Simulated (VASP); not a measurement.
# YHg (Pm-3m) in VASP: further runs

The runs below take YHg through single point, with r2SCAN.

All numbers are computed with VASP 6.6.1; they aren't measurements. Logs are shortened: lines on timing, memory, paths and dates and some standing lists are left out, and cuts for length are marked.

## (1) The cell of the first run

Symmetry: Pm-3m, No. 221, cubic system. The conventional cell has a = 3.680 Å, b = 3.680 Å, c = 3.680 Å, α = 90.00°, β = 90.00°, γ = 90.00°. Y (site symmetry m-3m) has 8 Hg at 3.19 Å and 6 Y at 3.68 Å within 4.2 Å. Hg (site symmetry m-3m) has 8 Y at 3.19 Å and 6 Hg at 3.68 Å within 4.2 Å.

## (2) Single point, r2SCAN

File POSCAR:

```
YHg
1.0
    3.6800000000      0.0000000000      0.0000000000
    0.0000000000      3.6800000000      0.0000000000
    0.0000000000      0.0000000000      3.6800000000
Y Hg
1 1
Direct
    0.5000000000      0.5000000000      0.5000000000
    0.0000000000      0.0000000000      0.0000000000
```

File INCAR.step1:

```
SYSTEM = YHg
PREC = Accurate ; ENCUT = 520
ISMEAR = 0 ; SIGMA = 0.1
LREAL = .FALSE. ; LASPH = .TRUE.
NELM = 80 ; NBANDS = 18
GGA = PE ; ALGO = Normal
EDIFF = 1E-4 ; LWAVE = .TRUE.
LCHARG = .FALSE.
```

File INCAR.step2:

```
SYSTEM = YHg
PREC = Accurate ; ENCUT = 520
EDIFF = 1E-6 ; ISMEAR = 0
SIGMA = 0.1 ; LREAL = .FALSE.
LASPH = .TRUE. ; NELM = 80
ALGO = Normal ; ISIF = 2
LWAVE = .FALSE. ; LCHARG = .FALSE.
METAGGA = R2SCAN ; LMIXTAU = .TRUE.
NBANDS = 18 ; ISTART = 1
```

File KPOINTS:

```
Automatic mesh
0
G
  12 12 12
  0 0 0
```

Potentials or basis: VASP PAW PBE potentials, release 64 (Y_sv, Hg).

On the command line:

```bash
$ cat potpaw_PBE.64/Y_sv/POTCAR potpaw_PBE.64/Hg/POTCAR > POTCAR
$ cp INCAR.step1 INCAR
$ mpirun -np 1 vasp_std > vasp.out
$ cp INCAR.step2 INCAR
$ mpirun -np 1 vasp_std > vasp.out
```

OUTCAR:

```text
SYSTEM = YHg
   PREC = Accurate
   ENCUT = 520
   EDIFF = 1E-6
   ISMEAR = 0
   LREAL = .FALSE.
   LASPH = .TRUE.
   NELM = 80
   ISIF = 2
   METAGGA = R2SCAN
   ISTART = 1

 ion  position               nearest neighbor table
   1  0.500  0.500  0.500-   2 3.19   2 3.19   2 3.19   2 3.19   2 3.19   2 3.19   2 3.19   2 3.19

   2  0.000  0.000  0.000-   1 3.19   1 3.19   1 3.19   1 3.19   1 3.19   1 3.19   1 3.19   1 3.19

  LATTYP: Found a simple cubic cell.
 ALAT       =     3.6800000000

  Lattice vectors:

 A1 = (   3.6800000000,   0.0000000000,   0.0000000000)
 A2 = (   0.0000000000,   3.6800000000,   0.0000000000)
 A3 = (   0.0000000000,   0.0000000000,   3.6800000000)

Analysis of symmetry for initial positions (statically):
=====================================================================
 Subroutine PRICEL returns:
 Original cell was already a primitive cell.

 Routine SETGRP: Setting up the symmetry group for a
 simple cubic supercell.

 Subroutine GETGRP returns: Found 48 space group operations
[... 9 lines left out ...]

 Routine SETGRP: Setting up the symmetry group for a
 simple cubic supercell.

 Subroutine GETGRP returns: Found 48 space group operations
[... 11 lines left out ...]
                                     Primitive cell

  volume of cell :      49.8360

  direct lattice vectors                    reciprocal lattice vectors
     3.680000000  0.000000000  0.000000000     0.271739130  0.000000000  0.000000000
     0.000000000  3.680000000  0.000000000     0.000000000  0.271739130  0.000000000
     0.000000000  0.000000000  3.680000000     0.000000000  0.000000000  0.271739130

  length of vectors
     3.680000000  3.680000000  3.680000000     0.271739130  0.271739130  0.271739130

  position of ions in fractional coordinates (direct lattice)
[... 8 lines left out ...]
----------------------------------------------------------------------------------------

 KPOINTS: Automatic mesh

Automatic generation of k-mesh.
 Grid dimensions read from file:
 generate k-points for:   12   12   12

 Generating k-lattice:

  Cartesian coordinates                     Fractional coordinates (reciprocal lattice)
     0.022644928  0.000000000  0.000000000     0.083333333  0.000000000  0.000000000
     0.000000000  0.022644928  0.000000000     0.000000000  0.083333333  0.000000000
     0.000000000  0.000000000  0.022644928     0.000000000  0.000000000  0.083333333

  Length of vectors
     0.022644928  0.022644928  0.022644928

  Shift w.r.t. Gamma in fractional coordinates (k-lattice)
     0.000000000  0.000000000  0.000000000

 Subroutine IBZKPT returns following result:
 ===========================================

 Found     84 irreducible k-points:
[... 41 lines left out ...]
   LNONCOLLINEAR =      F non collinear calculations
   LSORBIT =      F    spin-orbit coupling
   LASPH  =      T    aspherical Exc in radial PAW
   ENCUT  =  520.0 eV  38.22 Ry    6.18 a.u.   6.84  6.84  6.84*2*pi/ulx,y,z
   NELM   =     80;   NELMIN=  2; NELMDL=  0     # of ELM steps
   EDIFF  = 0.1E-05   stopping-criterion for ELM
   LREAL  =      F    real-space projection
   EDIFFG = 0.1E-04   stopping-criterion for IOM
   NSW    =      0    number of steps for IOM
   IBRION =     -1    ionic relax: 0-MD 1-quasi-New 2-CG
   NFREE  =      0    steps in history (QN), initial steepest desc. (CG)
   ISIF   =      2    stress and relaxation
   ISYM   =      2    0-nonsym 1-usesym 2-fastsym
   POTIM  = 0.5000    time-step for ionic-motion
   TEBEG  =    0.0;   TEEND  =   0.0 temperature during run
   PSTRESS=    0.0 pullay stress
   NELECT =      23.0000    total number of electrons
   NUPDOWN=      -1.0000    fix difference up-down
   EMIN   =  10.00;   EMAX   =-10.00  energy-range for DOS
   EFERMI =   0.00;   METHOD = LEGACY
   ISMEAR =     0;   SIGMA  =   0.10  broadening in eV -4-tet -1-fermi 0-gaus
   EFERMI_NEDOS =   21; number of points for ismear=-14 and -15
   IALGO  =     38    algorithm
   IMIX   =      4    mixing-type and parameters
     AMIX     =   0.40;   BMIX     =  1.00
     AMIX_MAG =   1.60;   BMIX_MAG =  1.00
  volume/ion in A,a.u.               =      24.92       168.16
  Fermi-wavevector in a.u.,A,eV,Ry     =   1.265133  2.390755 21.776972  1.600562
  Thomas-Fermi vector in A             =   2.398402
   LORBIT       =      0    0 simple, 1 ext, 2 COOP (PROOUT), +10 PAW based schemes
   METAGGA = R2SCAN    functional components
   LHFCALC =     F    Hartree Fock is set to
   AEXX    =    0.0000 exact exchange contribution
   IVDW    =     0    specifies the selected vdW correction
   LEPSILON=     F    determine dielectric tensor
   LRPA    =     F    only Hartree local field effects (RPA)
 non-spin polarized calculation
 Gauss-broadening in eV      SIGMA  =   0.10
  energy-cutoff  :      520.00
  volume of cell :       49.84
 maximum number of plane-waves:      1376
 NGX is ok and might be reduce to    28
   NGX = 13   NGY = 13   NGZ = 13

 number of electron      23.0000002 magnetization

 Free energy of the ion-electron system (eV)
  ---------------------------------------------------
  ext. energy  EPLUGINS =         0.00000000
  ---------------------------------------------------
  free energy    TOTEN  =       -70.85877222 eV

  energy without entropy =      -70.85341817  energy(sigma->0) =      -70.85609519

 E-fermi :   4.1266     XC(G=0): -11.3878

 val. band max:        4.1036668527   @ k =   0.3333   0.2500   0.0000
 cond. band min:       4.1441063685   @ k =   0.1667   0.0000   0.0000
 fundamental gap:      0.0404395158
 Fermi energy:         4.1265548773

 k-point     1 :       0.0000    0.0000    0.0000
  band No.  band energies     occupation
      1     -40.7606      2.00000
      2     -19.9771      2.00000
      3     -19.9771      2.00000
      4     -19.9771      2.00000
      5      -4.3677      2.00000
      6      -4.1243      2.00000
[... 481 lines left out ...]
      5      -4.0098      2.00000
      6      -3.9636      2.00000
[... 10 lines left out ...]
     17      10.1150      0.00000
     18      11.7864      0.00000

 [... further k-points ...]
[... 5 lines left out ...]
  --------------------------------------------------------------------------------------
  -------------------------------------------------------------------------------------
  Total        0.4753052      0.4753052      0.4753052      0.0000000     -0.0000000      0.0000000
  in kB       15.2805743     15.2805743     15.2805743      0.0000000     -0.0000000      0.0000000
  external PRESSURE =      15.2805743 kB  Pullay stress =       0.0000000 kB

 VOLUME and BASIS-vectors are now :
 -----------------------------------------------------------------------------
  energy-cutoff  :      520.00
  volume of cell :       49.84
      direct lattice vectors                 reciprocal lattice vectors
     3.680000000  0.000000000  0.000000000     0.271739130  0.000000000  0.000000000
     0.000000000  3.680000000  0.000000000     0.000000000  0.271739130  0.000000000
     0.000000000  0.000000000  3.680000000     0.000000000  0.000000000  0.271739130

 POSITION                                       TOTAL-FORCE (eV/Angst)
 -----------------------------------------------------------------------------------
      1.84000      1.84000      1.84000         0.000000      0.000000      0.000000
      0.00000      0.00000      0.00000         0.000000      0.000000      0.000000
 -----------------------------------------------------------------------------------
    total drift:                               -0.000000      0.000000      0.000000

  FREE ENERGIE OF THE ION-ELECTRON SYSTEM (eV)
  ---------------------------------------------------
  free  energy   TOTEN  =       -70.8587722168 eV

  energy  without entropy=      -70.8534181708  energy(sigma->0) =      -70.85609519
```

OUTCAR.step1:

```text
SYSTEM = YHg
   PREC = Accurate
   ENCUT = 520
   ISMEAR = 0
   LREAL = .FALSE.
   LASPH = .TRUE.
[... 727 lines left out ...]
      1.84000      1.84000      1.84000         0.000000      0.000000      0.000000
      0.00000      0.00000      0.00000         0.000000      0.000000      0.000000
 -----------------------------------------------------------------------------------
    total drift:                               -0.000000      0.000000      0.000000

  FREE ENERGIE OF THE ION-ELECTRON SYSTEM (eV)
  ---------------------------------------------------
  free  energy   TOTEN  =        -7.6503639942 eV

  energy  without entropy=       -7.6400948991  energy(sigma->0) =       -7.64522945
```

Run time: 3 min. Hardware: 1 thread of Intel Xeon Platinum 8488C (Sapphire Rapids), shared host; peak memory 0.24 GiB.

What came out:

| Property | Result |
| --- | --- |
| Free energy | -70.8588 eV |
| Pressure | 1.5 GPa |
| Band gap on the k mesh | zero (an odd number of electrons rules out a gap without spin polarisation) |

Levels at points of the mesh, in eV from the Fermi level:
```
           k point  band 9  band 10  band 11  band 12  band 13  band 14  band 15  band 16
(0.00, 0.00, 0.00)   -7.62    -7.62     0.39     0.39     4.02     4.02     4.02     4.55
(0.50, 0.00, 0.00)   -7.56    -5.39    -3.80     0.18     1.11     1.11     3.79     5.04
(0.50, 0.50, 0.00)   -7.19    -4.85    -0.78    -0.78     0.71     3.03     3.03     4.97
(0.50, 0.50, 0.50)   -7.18    -2.20    -2.20    -2.20    -2.07     5.10     5.10     5.70
```

Caveat: the PAW data sets were made with another functional, which shifts forces and pressure a little; spin-orbit coupling is left out, which moves the levels of the heavy elements.

## (3) Single point, r2SCAN

This run uses another cell than the first one, of 25.42 Å³/atom.

File POSCAR:

```
YHg
1.0
    3.7046958017      0.0000000000      0.0000000000
    0.0000000000      3.7046958017      0.0000000000
    0.0000000000      0.0000000000      3.7046958017
Y Hg
1 1
Direct
    0.5000000000      0.5000000000      0.5000000000
    0.0000000000      0.0000000000      0.0000000000
```

File INCAR.step1:

```
ALGO = Normal
EDIFF = 1E-4
ENCUT = 520
GGA = PE
ISMEAR = 0
LASPH = True
LCHARG = False
LREAL = False
LWAVE = True
NBANDS = 18
NELM = 60
PREC = Accurate
SIGMA = 0.1
```

File INCAR.step2:

```
ALGO = Normal
EDIFF = 1E-6
ENCUT = 520
ISIF = 2
ISMEAR = 0
ISTART = 1
LASPH = True
LCHARG = False
LMIXTAU = True
LREAL = False
LWAVE = False
METAGGA = R2SCAN
NBANDS = 18
NELM = 60
PREC = Accurate
SIGMA = 0.1
```

File KPOINTS:

```
k-points
0
Gamma
  12 12 12
```

Potentials or basis: VASP PAW PBE potentials, release 64 (Y_sv, Hg).

On the command line:

```bash
$ cat potpaw_PBE.64/Y_sv/POTCAR potpaw_PBE.64/Hg/POTCAR > POTCAR
$ cp INCAR.step1 INCAR
$ mpirun -np 1 vasp_std > vasp.out
$ cp INCAR.step2 INCAR
$ mpirun -np 1 vasp_std > vasp.out
```

Wall time 2.9 min (1 thread of Intel Xeon Platinum 8488C (Sapphire Rapids), shared host); peak memory 0.24 GiB.

It converged, with:

| Item | Value |
| --- | --- |
| Free energy | -70.8638 eV |
| Pressure | 0.0 GPa |
| Band gap on the k mesh | zero (an odd number of electrons rules out a gap without spin polarisation) |

Levels at points of the mesh, in eV from the Fermi level:
```csv
k point,band 8,band 9,band 10,band 11,band 12,band 13,band 14,band 15,band 16,band 17
"(0.00, 0.00, 0.00)",-7.57,-7.57,-7.57,0.39,0.39,3.94,3.94,3.94,4.48,4.48
"(0.50, 0.00, 0.00)",-7.69,-7.51,-5.37,-3.75,0.20,1.11,1.11,3.72,4.93,9.04
"(0.50, 0.50, 0.00)",-7.83,-7.16,-4.81,-0.77,-0.77,0.69,2.97,2.97,4.87,5.55
"(0.50, 0.50, 0.50)",-7.14,-7.14,-2.13,-2.13,-2.13,-2.09,4.99,4.99,5.56,5.56
```

Caveat: the PAW data sets were made with another functional, which shifts forces and pressure a little; spin-orbit coupling is left out, which moves the levels of the heavy elements.

[end of part 1 of 2]
